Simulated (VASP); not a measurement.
Write the native input for VASP 6.6.1 that does the following.

```
Task                   : single point
Functional             : PBE
Potentials or basis    : VASP PAW PBE potentials, release 64 (Y_sv, Pb_d)
Cutoff                 : 520 eV
k mesh                 : 3 × 3 × 2
Occupations            : methfessel-paxton, width 0.15 eV
Spin                   : no spin polarisation
Dipole correction      : no
Further INCAR settings : ALGO = Fast; EDIFF = 1e-06; NBANDS = 55
```

The structure of Y2Pb5 (a cell with a defect) lies in POSCAR:

```
Y2Pb5
1.0
    4.8438790000      0.0000000000      0.0000000000
    0.0000000000      4.8438790000      0.0000000000
    0.0000000000      0.0000000000      9.6877580000
Y Pb
2 5
Direct
   -0.0004709036     -0.0027610103     -0.0067454204
   -0.0004882451     -0.0027566750      0.5047291644
   -0.0004729680      0.4974220041      0.2489931107
    0.4995488120     -0.0024156260      0.2490240776
    0.4995331221      0.4972911173     -0.0191231036
   -0.0004884515      0.4971342183      0.7489676146
    0.4994914200      0.4972855433      0.5172259670
```

The input as run:

INCAR

```
  PREC = Accurate
  ENCUT = 520
  EDIFF = 1E-6
  ISMEAR = 1
  SIGMA = 0.15
  LREAL = False
  LASPH = True
  NELM = 100
  ALGO = Fast
  ISIF = 2
  LWAVE = False
  LCHARG = False
  GGA = PE
  NBANDS = 55
```

KPOINTS

```
regular mesh
0
Gamma
  3 3 2
```

Potentials or basis: VASP PAW PBE potentials, release 64 (Y_sv, Pb_d).

Run with:

```sh
$ cat potpaw_PBE.64/Y_sv/POTCAR potpaw_PBE.64/Pb_d/POTCAR > POTCAR
$ mpirun -np 1 vasp_std > vasp.out
```

It gave:

The pressure is -2.2 GPa. The largest force is 0.006 eV/Å and the band gap on the k mesh is none (metal or under the smearing width).

Caveat: the k mesh is coarse (spacing up to 0.43 Å⁻¹), so the values aren't converged.

Wall time 5.3 min on 1 thread of Intel(R) Xeon(R) Platinum 8488C (Sapphire Rapids), with other jobs on the host, peak memory 0.35 GiB.
